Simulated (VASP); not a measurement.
Write the native input for VASP 6.6.1 that does the following.

```yaml
Task: single point
Functional: PBE
Potentials_or_basis: VASP PAW PBE potentials, release 64 (Cs_sv, Cd, Cl)
Cutoff: 520 eV
k_mesh: 3 × 3 × 1
Occupations: fermi-dirac, width 0.05 eV
Spin: no spin polarisation
Dipole_correction: no
Further_INCAR_settings: ALGO = Fast; EDIFF = 1e-06; NBANDS = 66
```

The structure of Cs4Cd2Cl7 (a cell with a defect) lies in POSCAR:

```
Cs4Cd2Cl7
1.0
    0.0000000000      5.2076860000      0.0000000000
    5.2076860000      0.0000000000      0.0000000000
    5.2076860000      5.2076860000    -16.7121200000
Cs Cd Cl
4 2 7
Direct
    0.3611186368      0.3621375155      0.1391421316
    0.6486174476      0.6508345552      0.3525823175
    0.3527943613      0.3547220889      0.6478095538
    0.6391179200      0.6403545537      0.8612350199
    0.0001464189      0.0012503641      0.0001896229
    0.0007776459      0.0027708537      0.5001884261
    0.1664466608      0.1695284518      0.3346300170
    0.8430204451      0.8441449369      0.1573044593
    0.5001143059      0.0011959763      0.0001990771
    0.0000959787      0.5012083730      0.0001987779
    0.1572049298      0.1582478114      0.8430738889
    0.8349377276      0.8348887615      0.6657376204
    0.5007883158      0.0033310958      0.5001633545
```

These files were run (other wordings do the same):

INCAR

```
SYSTEM = Cs4Cd2Cl7
PREC = Accurate
ENCUT = 520
EDIFF = 1E-6
ISMEAR = -1
SIGMA = 0.05
LREAL = .FALSE.
LASPH = .TRUE.
NELM = 100
ALGO = Fast
ISIF = 2
LWAVE = .FALSE.
LCHARG = .FALSE.
GGA = PE
NBANDS = 66
```

KPOINTS

```
regular mesh
0
G
  3 3 1
  0 0 0
```

Potentials or basis: VASP PAW PBE potentials, release 64 (Cs_sv, Cd, Cl).

Run with:

```sh
$ cat potpaw_PBE.64/Cs_sv/POTCAR potpaw_PBE.64/Cd/POTCAR potpaw_PBE.64/Cl/POTCAR > POTCAR
$ mpirun -np 1 vasp_std > vasp.out
```

Results of the run:

The pressure is 2.0 GPa and the largest force is 0.014 eV/Å. The band gap on the k mesh is none (metal or under the smearing width).

Caveat: the k mesh is coarse (spacing up to 0.42 Å⁻¹), so the values aren't converged; an odd number of electrons without spin polarisation forces a metal; a magnetic or distorted state may lie lower.

Run time: 2.3 min on 1 thread of Intel(R) Xeon(R) 6975P-C (Granite Rapids) (shared host), peak memory 0.54 GiB.
